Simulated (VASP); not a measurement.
**Te2Pt (Moncheite) with LDA: from relaxation to properties**

What structure and properties does LDA give Te2Pt (Moncheite), and how near are they to the measured ones? The steps: relaxing cell and atoms (LDA), second relaxation, density, ELF and potential (LDA), bands along the symmetry lines (LDA), total and projected DOS (LDA), zone-centre phonons (LDA), core-level energies (LDA) and bands along the symmetry lines (LDA + SOC). The start is a cell from a database of measured crystal structures.

Method: LDA; plane waves and PAW (Te, Pt), in the first sound run; inputs show where later runs differ, in VASP 6.6.1.

**Measured values to reproduce.**

“Transport properties of semimetallic transition metal dichalcogenides” (2018, arxiv:1807.08227) reports for PtTe2, trigonal 1T, by single-crystal X-ray diffraction (small single crystal): lattice constant a 4.0257 Å [measurement temperature not stated]; lattice constant c 5.2235 Å [measurement temperature not stated].

For PtTe2, 1T, CdI2-type trigonal (self-flux grown single crystal; value given as approximate, 300 K), “Lorentz-violating type-II Dirac fermions in transition metal dichalcogenide PtTe2” (2016, arxiv:1607.03643) gives, by Raman spectroscopy: Raman mode (Eg) about 110 cm⁻¹; Raman mode (A1g) 157 cm⁻¹.

Most raw output is cut from this account.

The database entry behind the starting cell differs from later determinations by our own check (about 0.4 % short, ideal inner coordinate), so it need not match the best structure at ambient conditions.

### Step 1. The structure

Before any relaxation, the start is as follows. The structure is trigonal, space group P-3m1 (No. 164). The conventional cell has a = 4.010 Å, b = 4.010 Å, c = 5.201 Å, α = 90.00°, β = 90.00°, γ = 120.00°. Nearest to Te lie 3 Pt at 2.66 Å. Nearest to Pt lie 6 Te at 2.66 Å. Farther neighbours and most contacts between anions are not listed.

Coordinates:

```cif
data_structure
_symmetry_space_group_name_H-M 'P-3m1'
_symmetry_Int_Tables_number 164
_cell_length_a 4.0100
_cell_length_b 4.0100
_cell_length_c 5.2010
_cell_angle_alpha 90.000
_cell_angle_beta 90.000
_cell_angle_gamma 120.000
_cell_volume 72.43
loop_
_atom_site_label
_atom_site_type_symbol
_atom_site_symmetry_multiplicity
_atom_site_Wyckoff_symbol
_atom_site_fract_x
_atom_site_fract_y
_atom_site_fract_z
_atom_site_occupancy
Te1 Te 2 d 0.33333 0.66667 0.25000 1
Pt1 Pt 1 a 0.00000 0.00000 0.00000 1
```

### Step 2. Relaxing cell and atoms (LDA)

Properties are meant for the cell that this level of theory prefers, so cell and atoms are relaxed first (ISIF = 3) until forces and stress are small; EDIFFG sets the threshold. LDA, the lowest rung, knows the local density alone.

Input file INCAR:

```
SYSTEM = Te2Pt
PREC = Accurate
ENCUT = 400
EDIFF = 1E-06
NELM = 100
ISMEAR = 0
SIGMA = 0.05
LREAL = .FALSE.
ALGO = Normal
GGA = CA
NBANDS = 17
LASPH = .TRUE.
LORBIT = 11
LWAVE = .FALSE.
LCHARG = .FALSE.
KPAR = 2
IBRION = 2
NSW = 60
ISIF = 3
EDIFFG = -0.01
```

Input file POSCAR:

```
Te2Pt
1.0
    4.0100000000      0.0000000000      0.0000000000
   -2.0050000000      3.4727618692      0.0000000000
    0.0000000000      0.0000000000      5.2010000000
Te Pt
2 1
Direct
    0.3333333333      0.6666666667      0.2500000000
    0.6666666667      0.3333333333      0.7500000000
    0.0000000000      0.0000000000      0.0000000000
```

Input file KPOINTS:

```
Automatic mesh
0
Gamma
6 6 4
0 0 0
```

Potentials, in the order of the species: Te and Pt (LDA family, release 64).

Launch:

```sh
$ mpirun -np 2 vasp_std
```

It took 1.9 min on 2 MPI ranks of AMD EPYC 7R43, shared host; peak memory 0.26 GiB; 3.8 min of CPU time.

The k-mesh is coarse for a metal. The run keeps the 12 symmetry operations of its start, so it cannot find a distortion of lower symmetry.

Step by step:

```
step  energy less that of the first step (eV)  largest force (eV/Å)  pressure (GPa)  volume (Å³)
   1                                   0.0000                0.6956            2.13        72.43
   2                                   0.0143                0.2037           -4.44        75.84
   3                                  -0.0189                0.2837           -0.93        73.85
   4                                  -0.0306                0.1728           -0.59        73.10
   5                                  -0.0365                0.0066            0.01        71.99
   6                                  -0.0366                0.0115           -0.03        72.10
   7                                  -0.0392                0.0074           -0.08        71.86
   8                                  -0.0402                0.0276           -0.09        71.62
   9                                  -0.0402                0.0299           -0.08        71.60
  10                                  -0.0401                0.0188            0.25        71.43
  11                                  -0.0402                0.0112            0.06        71.53
  12                                  -0.0402                0.0001            0.01        71.58
```

```csv
"conventional cell, symmetrised",before,after,change
a (Å),4.010,4.017,+0.2 %
b (Å),4.010,4.017,+0.2 %
c (Å),5.201,5.122,-1.5 %
volume (Å³/atom),24.14,23.86,-1.2 %
```

The atoms that moved most (Å, as changes of fractional coordinates times the final cell):

```
atom     dx     dy      dz  length
 Te2  0.000  0.000  -0.063   0.063
 Te1  0.000  0.000   0.063   0.063
```

Final coordinates:

```xyz
3
Lattice="4.0173 0.0000 0.0000 -2.0086 3.4791 0.0000 0.0000 0.0000 5.1217" Properties=species:S:1:pos:R:3 pbc="T T T"
Te    0.0000    2.3194    1.3437
Te    2.0086    1.1597    3.7779
Pt    0.0000    0.0000    0.0000
```

This step gave:

* electrons: 22
* bands: 17
* irreducible k-points: 24
* symmetry operations: 12
* free energy (TOTEN): -16.38 eV
* energy at zero smearing: -16.38 eV
* Fermi energy: 8.938 eV
* pressure: 0.005592 GPa
* metallic: yes
* SCF cycles over all ionic steps: 88

It ends with forces under 0.001 eV/Å and a pressure of 0.01 GPa. The volume lies -1.2 % from that of the database's start, which holds the thermal and zero-point expansion of its experiment.

### Step 3. Second relaxation

A relaxation keeps the plane waves of the cell it began with, so it is repeated from the new cell, on a basis made for it.

INCAR is that of step 2.

Input file POSCAR:

```
Te2Pt
1.0
    4.0172852372      0.0000000000      0.0000000000
   -2.0086426186      3.4790710697      0.0000000000
    0.0000000000      0.0000000000      5.1216661010
Te Pt
2 1
Direct
    0.3333333333      0.6666666667      0.2623624959
    0.6666666667      0.3333333333      0.7376375041
    0.0000000000      0.0000000000      0.0000000000
```

KPOINTS is that of step 2.

Launch:

```sh
$ mpirun -np 2 vasp_std
```

The job ended after 18 s (2 MPI ranks; peak memory 0.23 GiB; 36 s of CPU time).

Little changed from the start: no atom moved by 0.005 Å and no cell edge by 0.1 %.

Numbers from this step:

| Property | Result |
| --- | --- |
| pressure | 0.004192 GPa |
| SCF cycles over all ionic steps | 14 |

It ends with forces under 0.001 eV/Å and a pressure of 0.00 GPa. The volume moved by under 0.01 %: the run met its threshold at the first step.

### Step 4. Density, ELF and potential (LDA)

The relaxed cell gets a fresh self-consistent run, on a basis set for its own volume, to fix the density and to check the remaining stress.

Changes to INCAR since step 3:

```diff
@@ -14,7 +14,5 @@
 LWAVE = .FALSE.
-LCHARG = .FALSE.
-KPAR = 2
-IBRION = 2
-NSW = 60
-ISIF = 3
-EDIFFG = -0.01
+LCHARG = .TRUE.
+ISIF = 2
+LELF = .TRUE.
+LVHAR = .TRUE.
```

POSCAR is that of step 3.

KPOINTS is that of step 3.

Launch:

```sh
$ mpirun -np 2 vasp_std
```

Wall time 19 s (2 MPI ranks); peak memory 0.2 GiB; 37 s of CPU time.

This step gave:

- SCF cycles: 13
- bands: 18
- pressure: 0.03030 GPa

Valence electrons inside each PAW sphere by angular momentum. Sphere charges, by row:

```
atom  s (e)  p (e)  d (e)  tot (e)
 Te1  1.403  1.877   0.08    3.359
 Te2  1.403  1.877   0.08    3.359
 Pt3  0.683  0.652  8.117    9.452
```

Valence density in the ac plane at fractional y = 0.000, with atoms of Pt within 0.2 Å of it. It is the smooth field of the valence electrons, not physical close to the nuclei.

Values in e/Å³, 17 rows by 14 columns, each cell a mean:
```
3.1 2.6 1.6 0.9 0.4 0.2 0.2 0.2 0.2 0.3 0.5 1.1 2.0 2.7
2.2 1.9 1.1 0.6 0.3 0.3 0.2 0.2 0.2 0.3 0.4 0.7 1.4 2.0
1.1 0.9 0.6 0.4 0.3 0.3 0.3 0.3 0.3 0.3 0.3 0.4 0.7 1.0
0.4 0.4 0.3 0.3 0.3 0.3 0.3 0.3 0.3 0.3 0.3 0.3 0.3 0.4
0.2 0.2 0.2 0.2 0.2 0.2 0.3 0.3 0.3 0.2 0.2 0.2 0.2 0.2
0.1 0.1 0.1 0.1 0.2 0.2 0.3 0.3 0.2 0.2 0.1 0.1 0.1 0.1
0.0 0.0 0.1 0.1 0.1 0.2 0.2 0.2 0.2 0.1 0.1 0.1 0.1 0.0
0.0 0.0 0.0 0.1 0.1 0.1 0.2 0.2 0.2 0.1 0.1 0.1 0.0 0.0
0.0 0.0 0.0 0.1 0.1 0.1 0.2 0.2 0.1 0.1 0.1 0.1 0.0 0.0
0.0 0.0 0.1 0.1 0.1 0.1 0.2 0.2 0.2 0.1 0.1 0.1 0.0 0.0
0.1 0.1 0.1 0.1 0.1 0.2 0.2 0.2 0.2 0.2 0.1 0.1 0.1 0.1
0.1 0.1 0.1 0.1 0.2 0.2 0.3 0.3 0.3 0.2 0.2 0.1 0.1 0.1
0.3 0.3 0.2 0.2 0.2 0.3 0.3 0.3 0.3 0.3 0.2 0.2 0.2 0.3
0.9 0.7 0.5 0.3 0.3 0.3 0.3 0.3 0.3 0.3 0.3 0.4 0.6 0.8
1.8 1.5 0.9 0.5 0.3 0.3 0.2 0.2 0.2 0.3 0.4 0.6 1.1 1.6
2.8 2.4 1.5 0.8 0.4 0.2 0.2 0.2 0.2 0.3 0.5 1.0 1.9 2.5
3.5 2.9 1.8 1.0 0.4 0.2 0.2 0.2 0.2 0.3 0.6 1.2 2.2 3.1
```
Columns run along a (4.0 Å), rows up along c (5.1 Å). Atoms in or near the plane, at fractional coordinates: Pt at (0.00, 0.00).

ELF in the ac plane at fractional y = 0.000, with atoms of Pt within 0.2 Å of it. It is the smooth field of the valence electrons, not physical close to the nuclei.

Values, 17 rows by 14 columns, each cell a mean:
```
0.01 0.02 0.18 0.34 0.33 0.30 0.25 0.24 0.27 0.30 0.35 0.32 0.10 0.02
0.10 0.14 0.28 0.35 0.36 0.39 0.39 0.38 0.39 0.39 0.35 0.34 0.22 0.13
0.37 0.36 0.35 0.35 0.45 0.53 0.56 0.56 0.56 0.51 0.40 0.35 0.35 0.37
0.37 0.35 0.32 0.37 0.51 0.60 0.65 0.65 0.64 0.58 0.45 0.35 0.32 0.36
0.27 0.26 0.28 0.35 0.51 0.62 0.69 0.70 0.67 0.60 0.44 0.32 0.26 0.26
0.16 0.16 0.19 0.27 0.44 0.57 0.66 0.68 0.63 0.54 0.37 0.24 0.17 0.16
0.06 0.07 0.10 0.16 0.30 0.42 0.52 0.54 0.49 0.39 0.23 0.14 0.08 0.07
0.02 0.03 0.05 0.09 0.18 0.26 0.34 0.36 0.32 0.24 0.14 0.08 0.04 0.03
0.02 0.02 0.04 0.08 0.15 0.23 0.30 0.32 0.28 0.21 0.12 0.07 0.03 0.02
0.05 0.05 0.08 0.13 0.25 0.36 0.46 0.48 0.43 0.33 0.20 0.11 0.06 0.05
0.12 0.12 0.15 0.23 0.39 0.52 0.62 0.65 0.59 0.50 0.32 0.20 0.13 0.12
0.24 0.23 0.25 0.32 0.49 0.61 0.69 0.70 0.66 0.59 0.42 0.30 0.24 0.23
0.33 0.32 0.31 0.37 0.52 0.62 0.67 0.68 0.66 0.60 0.46 0.35 0.30 0.32
0.40 0.37 0.34 0.36 0.47 0.56 0.59 0.60 0.59 0.54 0.42 0.35 0.35 0.38
0.21 0.24 0.32 0.35 0.39 0.45 0.46 0.46 0.46 0.44 0.37 0.35 0.29 0.23
0.01 0.04 0.21 0.34 0.33 0.32 0.28 0.27 0.30 0.32 0.35 0.32 0.12 0.03
0.09 0.01 0.16 0.34 0.32 0.27 0.21 0.19 0.23 0.28 0.35 0.31 0.07 0.00
```
Columns run along a (4.0 Å), rows up along c (5.1 Å). Atoms in or near the plane, at fractional coordinates: Pt at (0.00, 0.00).

Electrostatic potential energy in the ac plane at fractional y = 0.000, with atoms of Pt within 0.2 Å of it. With pseudopotentials it is smooth inside the atoms' cores, unlike the true potential.

Ten even steps from '0' (-64 eV) to '9' (4 eV), each cell a mean:
```
00269999998510
12479999998731
56899988999875
88999988899998
99999988899999
99999988899999
99999999999999
99999999999999
99999999999999
99999999999999
99999998999999
99999988899999
99999988899999
67899988899987
23689999999743
00369999998510
00259999998400
```
Columns run along a (4.0 Å; values clipped at the 3rd and 97th percentile), rows up along c (5.1 Å). Atoms in or near the plane, at fractional coordinates: Pt at (0.00, 0.00).

In this run the pressure is 0.03 GPa, small enough to go on.

### Step 5. Bands along the symmetry lines (LDA)

Levels along the symmetry lines show where the bands peak and cross; KPOINTS_OPT computes them in the converged potential.

Input file INCAR:

```
SYSTEM = Te2Pt
PREC = Accurate
ENCUT = 400
EDIFF = 1E-06
NELM = 100
ISMEAR = 0
SIGMA = 0.05
LREAL = .FALSE.
ALGO = Normal
GGA = CA
NBANDS = 24
LASPH = .TRUE.
LORBIT = 11
LWAVE = .FALSE.
LCHARG = .FALSE.
KPAR = 2
```

POSCAR is that of step 4.

KPOINTS is that of step 4.

Input file KPOINTS_OPT:

```
Line mode
16
Line-mode
Reciprocal
  0.00000000   0.00000000   0.00000000 GAMMA
  0.50000000   0.00000000   0.00000000 M

  0.50000000   0.00000000   0.00000000 M
  0.33333333   0.33333333   0.00000000 K

  0.33333333   0.33333333   0.00000000 K
  0.00000000   0.00000000   0.00000000 GAMMA

  0.00000000   0.00000000   0.00000000 GAMMA
  0.00000000   0.00000000   0.50000000 A

  0.00000000   0.00000000   0.50000000 A
  0.50000000   0.00000000   0.50000000 L

  0.50000000   0.00000000   0.50000000 L
  0.33333333   0.33333333   0.50000000 H

  0.33333333   0.33333333   0.50000000 H
  0.00000000   0.00000000   0.50000000 A

  0.50000000   0.00000000   0.50000000 L
  0.50000000   0.00000000   0.00000000 M

  0.33333333   0.33333333   0.00000000 K
  0.33333333   0.33333333   0.50000000 H
```

Launch:

```sh
$ mpirun -np 2 vasp_std
```

The job ended after 93 s (2 MPI ranks; peak memory 0.28 GiB; 3.1 min of CPU time).

Spin-orbit coupling is off here; with elements this heavy it splits and shifts levels by tenths of an eV or more.

This step gave:

```
SCF cycles : 12
bands      : 24
pressure   : 0.02413 GPa
```

The electronic bands at the labelled points (eV, zero at the Fermi level; # counts the bands kept):

| point | #6 | #7 | #8 | #9 | #10 | #11 | #12 | #13 |
| --- | --- | --- | --- | --- | --- | --- | --- | --- |
| Γ | -2.73 | -0.51 | -0.51 | 0.90 | 0.90 | 1.60 | 2.52 | 4.26 |
| 0.47 of the way | -3.42 | -2.27 | -1.81 | -0.97 | 1.62 | 1.91 | 3.80 | 5.33 |
| M | -3.55 | -3.50 | -3.44 | -2.93 | 0.08 | 2.65 | 3.89 | 5.34 |
| 0.47 of the way | -3.56 | -3.04 | -2.80 | -1.75 | -0.10 | 1.31 | 3.22 | 5.01 |
| K | -3.74 | -2.02 | -1.87 | -1.87 | -0.22 | -0.22 | 2.58 | 6.43 |
| 0.47 of the way | -3.56 | -2.82 | -2.51 | -0.11 | 0.56 | 1.58 | 3.56 | 5.35 |
| Γ | -2.73 | -0.51 | -0.51 | 0.90 | 0.90 | 1.60 | 2.52 | 4.26 |
| 0.47 of the way | -2.66 | -0.92 | -0.92 | 0.30 | 1.52 | 1.52 | 3.02 | 5.11 |
| A | -2.36 | -1.36 | -1.29 | -1.29 | 2.27 | 2.27 | 4.12 | 4.96 |
| 0.47 of the way | -3.26 | -1.31 | -1.26 | -1.06 | 0.77 | 0.82 | 3.34 | 5.18 |
| L | -3.50 | -3.31 | -2.39 | -0.73 | 0.32 | 1.38 | 4.26 | 4.42 |
| 0.47 of the way | -3.59 | -3.53 | -2.57 | -2.10 | 1.64 | 2.20 | 4.74 | 5.00 |
| H | -4.13 | -3.58 | -2.77 | -2.77 | 2.60 | 2.60 | 5.88 | 6.75 |
| 0.47 of the way | -3.39 | -1.94 | -1.91 | -1.58 | 0.53 | 1.79 | 4.51 | 4.91 |
| A | -2.36 | -1.36 | -1.29 | -1.29 | 2.27 | 2.27 | 4.12 | 4.96 |
| jump to L | -3.50 | -3.31 | -2.39 | -0.73 | 0.32 | 1.38 | 4.26 | 4.42 |
| 0.53 of the way | -3.55 | -3.40 | -3.08 | -1.90 | 1.19 | 1.49 | 3.33 | 4.15 |
| M | -3.55 | -3.50 | -3.44 | -2.93 | 0.08 | 2.65 | 3.89 | 5.34 |
| jump to K | -3.74 | -2.02 | -1.87 | -1.87 | -0.22 | -0.22 | 2.58 | 6.43 |
| 0.47 of the way | -3.76 | -2.99 | -2.41 | -2.41 | 1.02 | 1.02 | 3.99 | 6.59 |
| H | -4.13 | -3.58 | -2.77 | -2.77 | 2.60 | 2.60 | 5.88 | 6.75 |

Of the projections kept (Te, Pt), the largest for each band there; the rest of the weight can lie on other orbitals:

```csv
point,#6,#7,#8,#9,#10,#11,#12,#13
Γ,Pt 0.89,Te 0.84,Te 0.84,Te 0.57,Te 0.57,Te 0.99,Te 0.69,Pt 0.54
M,Pt 1.00,Pt 0.98,Te 0.78,Pt 0.74,Pt 0.63,Te 0.65,Pt 0.59,Te 0.57
K,Pt 0.98,Te 0.74,Pt 0.57,Pt 0.57,Pt 0.62,Pt 0.62,Pt 0.61,Te 0.73
Γ,Pt 0.89,Te 0.84,Te 0.84,Te 0.57,Te 0.57,Te 0.99,Te 0.69,Pt 0.54
A,Te 0.97,Te 0.52,Te 0.90,Te 0.90,Te 0.58,Te 0.58,Pt 0.51,Pt 0.59
L,Pt 0.98,Pt 0.92,Te 0.75,Te 0.83,Te 0.51,Pt 0.54,Te 0.94,Te 0.61
```

There is no gap at this level.

### Step 6. Total and projected DOS (LDA)

A density of states needs more k-points than a total energy; ISMEAR = -5 takes tetrahedra, and LORBIT projects the states on the PAW spheres. The mesh is finer than in the run before.

Changes to INCAR since step 5:

```diff
@@ -5,3 +5,3 @@
 NELM = 100
-ISMEAR = 0
+ISMEAR = -5
 SIGMA = 0.05
@@ -16 +16,2 @@
 KPAR = 2
+NEDOS = 2001
```

POSCAR is that of step 5.

Input file KPOINTS:

```
Automatic mesh
0
Gamma
8 8 6
0 0 0
```

Launch:

```sh
$ mpirun -np 2 vasp_std
```

Elapsed: 52 s, on 2 MPI ranks; peak memory 0.29 GiB; 1.7 min of CPU time.

With tetrahedra the forces and stress of a metal are not exact derivatives of the energy.

This step gave:

- SCF cycles: 15
- irreducible k-points: 50
- free energy (TOTEN): -16.39 eV
- Fermi energy: 8.982 eV
- pressure: 0.01562 GPa
- DOS at the Fermi level: 1.049 states/eV/cell

The density of states has structure finer than the step of the table below, so its rows give means over 1 eV, whole bins alone (the curve runs from -12.0 to 6.53 eV). Peaks (eV: height): total -11.8: 5.09, -5.4: 5.33, -4.1: 7.2, -3.5: 7.32; Pt d -5.7: 2.56, -5.4: 2.48, -4.1: 4.92, -3.5: 5.61; Te p -5.7: 1.03, -5.4: 1.10, -1.8: 0.873, 1.9: 0.962; Pt p -2.6: 0.190, -1.7: 0.188, 5.0: 0.178, 6.4: 0.276; Te s -11.8: 3.30.

States under -12.0 eV and over 6.5 eV are left out. Table of density of states by energy, zero at the Fermi level; means over each step; values in states/eV/cell:

| energy (eV) | total | Pt d | Te p | Pt p | Te s | Pt s | Te d |
| --- | --- | --- | --- | --- | --- | --- | --- |
| -11 | 0.409 | 0.0243 | 0.00365 | 0.00895 | 0.275 | 0.00277 | 2.0e-4 |
| -10 | 0 | 0 | 0 | 0 | 0 | 0 | 0 |
| -9 | 0 | 0 | 0 | 0 | 0 | 0 | 0 |
| -8 | 0 | 0 | 0 | 0 | 0 | 0 | 0 |
| -7 | 1.18 | 0.198 | 0.299 | 0.0113 | 0.0224 | 0.172 | 0.00551 |
| -6 | 3.05 | 1.23 | 0.696 | 0.0534 | 0.0346 | 0.0919 | 0.0184 |
| -5 | 2.85 | 1.33 | 0.530 | 0.0551 | 0.0677 | 0.101 | 0.0277 |
| -4 | 4.12 | 2.79 | 0.389 | 0.0580 | 0.0527 | 0.0757 | 0.0366 |
| -3 | 3.02 | 1.47 | 0.542 | 0.125 | 0.0498 | 0.0889 | 0.0256 |
| -2 | 2.20 | 0.639 | 0.675 | 0.156 | 0.0448 | 0.0179 | 0.0216 |
| -1 | 1.28 | 0.217 | 0.490 | 0.0982 | 0.0327 | 0.0113 | 0.0171 |
| 0 | 1.05 | 0.296 | 0.318 | 0.0275 | 0.0479 | 0.0121 | 0.0229 |
| 1 | 1.79 | 0.450 | 0.630 | 0.0388 | 0.0564 | 0.0215 | 0.0418 |
| 2 | 1.43 | 0.323 | 0.609 | 0.0214 | 0.0264 | 0.0140 | 0.0260 |
| 3 | 0.317 | 0.0192 | 0.0462 | 0.0110 | 0.00734 | 0.0603 | 0.0349 |
| 4 | 1.65 | 0.0985 | 0.268 | 0.0704 | 0.0412 | 0.268 | 0.174 |
| 5 | 1.77 | 0.103 | 0.206 | 0.0840 | 0.0477 | 0.115 | 0.222 |
| 6 | 1.61 | 0.0748 | 0.122 | 0.163 | 0.0376 | 0.0212 | 0.280 |

The finer mesh and the other smearing move the Fermi level by +0.04 eV from the 6×6×4 run, a small shift, which tests the Fermi level alone. Of the states within 0.3 eV of the Fermi level, the largest shares in the PAW spheres are Te p 29 % and Pt d 29 %. The rest lies in smaller channels or between the spheres.

### Step 7. Zone-centre phonons (LDA)

Zone-centre modes test whether the atoms sit at a minimum within this cell. IBRION = 8 takes the force constants from linear response, which needs tightly converged orbitals.

Input file INCAR:

```
SYSTEM = Te2Pt
PREC = Accurate
ENCUT = 400
EDIFF = 1E-08
NELM = 100
ISMEAR = 1
SIGMA = 0.2
LREAL = .FALSE.
ALGO = Normal
GGA = CA
NBANDS = 17
LASPH = .TRUE.
LORBIT = 11
LWAVE = .FALSE.
LCHARG = .FALSE.
KPAR = 2
IBRION = 8
ISIF = 2
```

POSCAR is that of step 6.

Input file KPOINTS:

```
Automatic mesh
0
Gamma
11 11 8
0 0 0
```

Launch:

```sh
$ mpirun -np 2 vasp_std
```

The job ended after 15 min (2 MPI ranks; peak memory 1.6 GiB).

Energies printed during the response cycles are not total energies of the cell.

This step gave:

```
bands                     : 17
irreducible k-points      : 110
pressure of the cell      : -0.02601 GPa
largest force of the cell : 0.03610 eV/Å
Fermi energy              : 8.903 eV
```

The modes at Γ (shares of kinetic energy by element, %):

```
mode  frequency (cm⁻¹)  symmetry  Te %  Pt %
   1               0.0  acoustic    57    43
   2               0.0  acoustic    57    43
   3               0.0  acoustic    57    43
   4             108.3        Eg   100     0
   5             108.3        Eg   100     0
   6             155.0       A1g   100     0
   7             164.4       A2u    43    57
   8             173.8        Eu    43    57
   9             173.8        Eu    43    57
```

Displacements in mode 4 (108.3 cm⁻¹), the largest set to 1:
```
Te1  1.00  0.00  0.00
Te2 -1.00  0.00  0.00
Pt3  0.00  0.00  0.00
```

Displacements in mode 8 (173.8 cm⁻¹), the largest set to 1:
```
Te1  0.76  0.00  0.00
Te2  0.76  0.00  0.00
Pt3 -1.00  0.00  0.00
```

The three acoustic modes come out at zero, and all others are real. By the characters of their eigenvectors the optical modes sort into (cm⁻¹) Raman active: Eg 108, A1g 155; infrared active: A2u 164, Eu 174. With a centre of inversion no mode is active in both.

### Step 8. Core-level energies (LDA)

Core levels shift with the potential at each site, so they tell like atoms on unlike sites apart.

Input file INCAR:

```
SYSTEM = Te2Pt
PREC = Accurate
ENCUT = 400
EDIFF = 1E-06
NELM = 100
ISMEAR = 0
SIGMA = 0.05
LREAL = .FALSE.
ALGO = Normal
GGA = CA
NBANDS = 17
LASPH = .TRUE.
LORBIT = 11
LWAVE = .FALSE.
LCHARG = .FALSE.
KPAR = 2
ICORELEVEL = 1
```

POSCAR is that of step 7.

Input file KPOINTS:

```
Automatic mesh
0
Gamma
6 6 4
0 0 0
```

Launch:

```sh
$ mpirun -np 2 vasp_std
```

Wall time 22 s (2 MPI ranks); peak memory 0.25 GiB.

These are scalar-relativistic Kohn-Sham levels of the ground state, with no core hole, so they are not binding energies.

This step gave:

- SCF cycles: 14
- irreducible k-points: 24
- free energy (TOTEN): -16.38 eV
- Fermi energy: 8.938 eV
- pressure: 0.004192 GPa

Kohn-Sham core levels. Core levels, by row:

| atom | shell | level below the Fermi level (eV) |
| --- | --- | --- |
| Te1 | 1s | 31432 |
| Te1 | 2s | 4823 |
| Te1 | 2p | 4336 |
| Te1 | 3s | 956.1 |
| Te1 | 3p | 797.2 |
| Te1 | 3d | 555.4 |
| Te1 | 4s | 159.1 |
| Te1 | 4p | 109.6 |
| Te1 | 4d | 37.43 |
| Te2 | 1s | 31432 |
| Te2 | 2s | 4823 |
| Te2 | 2p | 4336 |
| Te2 | 3s | 956.1 |
| Te2 | 3p | 797.2 |
| Te2 | 3d | 555.4 |
| Te2 | 4s | 159.1 |
| Te2 | 4p | 109.6 |
| Te2 | 4d | 37.43 |
| Pt3 | 1s | 77846 |
| Pt3 | 2s | 13687 |
| Pt3 | 2p | 11880 |
| Pt3 | 3s | 3215 |
| Pt3 | 3p | 2687 |
| Pt3 | 3d | 2114 |
| Pt3 | 4s | 688 |
| Pt3 | 4p | 514.7 |
| Pt3 | 4d | 303.7 |
| Pt3 | 4f | 68.29 |
| Pt3 | 5s | 98.92 |
| Pt3 | 5p | 53.3 |

Atoms of one element give levels within 0.1 eV of each other.

(Continued in part 2 of 2.)

[Lines on the potential files, build, host, timing and source positions are cut from VASP's logs without a mark.]

[Logs are printed without paths, hosts, clocks, repeated set-up lines and the standing remarks that a program may print on its own settings, such as how far it seeks lower states.]

[Hosts, paths, dates, database ids (printed as entryN), source tags and the programs' standing remarks are cut or masked in the printed files.]

[A measured line is paired with the nearest computed mode of its activity, which favours agreement.]

[In band tables of VASP the shares of atoms and orbitals are scaled to a sum of 1 inside the atoms' spheres.]
